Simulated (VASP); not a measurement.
A run of VASP 6.6.1:

Contents of INCAR:

```
SYSTEM = YHSe
  PREC = Accurate
  ENCUT = 600
  EDIFF = 1E-6
  ISMEAR = 0
  SIGMA = 0.02
  LREAL = .False.
  LASPH = .True.
  NELM = 100
  ALGO = Normal
  ISIF = 3
  LWAVE = .False.
  LCHARG = .False.
  GGA = PE
  IBRION = 2
  NSW = 70
  EDIFFG = -0.02
```

File KPOINTS:

```
Automatic mesh
0
Gamma
  9 9 8
  0 0 0
```

File POSCAR:

```
YHSe
1.0
    3.8409310000      0.0000000000      0.0000000000
   -1.9204660000      3.3263440000      0.0000000000
    0.0000000000      0.0000000000      3.9155500000
Y H Se
1 1 1
Direct
    0.0000000000      0.0000000000      0.0000000000
    0.3333330000      0.6666670000      0.0000000000
    0.6666670000      0.3333330000      0.5000000000
```

Potentials or basis: VASP PAW PBE potentials, release 64 (Y_sv, H, Se).

Command:

```bash
$ cat potpaw_PBE.64/Y_sv/POTCAR potpaw_PBE.64/H/POTCAR potpaw_PBE.64/Se/POTCAR > POTCAR
$ mpirun -np 1 vasp_std > vasp.out
```

Hardware: 1 thread of Intel(R) Xeon(R) Platinum 8559C (Emerald Rapids) (shared host).

Task: How long does it take, and how much memory?

Result: Run time: 20 s on 1 thread of Intel(R) Xeon(R) Platinum 8559C (Emerald Rapids), with other jobs on the host, peak memory 0.23 GiB. Counts: scf iterations 13, k points 60, ion steps 1.
